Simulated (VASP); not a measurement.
LiPb, 2 atoms in the cell. The structure is cubic, space group Pm-3m (No. 221). The conventional cell has a = 3.522 Å, b = 3.522 Å, c = 3.522 Å, α = 90.00°, β = 90.00°, γ = 90.00°. Li (site symmetry m-3m) has 8 Pb at 3.05 Å as nearest neighbours. Pb (site symmetry m-3m) has 8 Li at 3.05 Å as nearest neighbours. 

- Program: VASP 6.6.1
- Task: single point
- Functional: revPBE
- Potentials or basis: VASP PAW PBE potentials, release 64 (Li_sv, Pb_d)
- Cutoff: 520 eV
- k mesh: 4 × 4 × 4, shifted
- Occupations: fermi-dirac, width 0.05 eV
- Spin: no spin polarisation
- Dipole correction: no
- Further INCAR settings: ALGO = Normal; EDIFF = 1e-06; NBANDS = 16

Potentials or basis: VASP PAW PBE potentials, release 64 (Li_sv, Pb_d).

Launch:

```bash
$ cat potpaw_PBE.64/Li_sv/POTCAR potpaw_PBE.64/Pb_d/POTCAR > POTCAR
$ mpirun -np 1 vasp_std > vasp.out
```

Hardware: 1 thread of Intel(R) Xeon(R) Platinum 8488C (Sapphire Rapids) (shared host).

Question: Estimate the wall time of this run.

Answer: Run time: 4.2 s on 1 thread of Intel(R) Xeon(R) Platinum 8488C (Sapphire Rapids) (shared host), peak memory 0.14 GiB. Counts: scf iterations 12, k points 4.
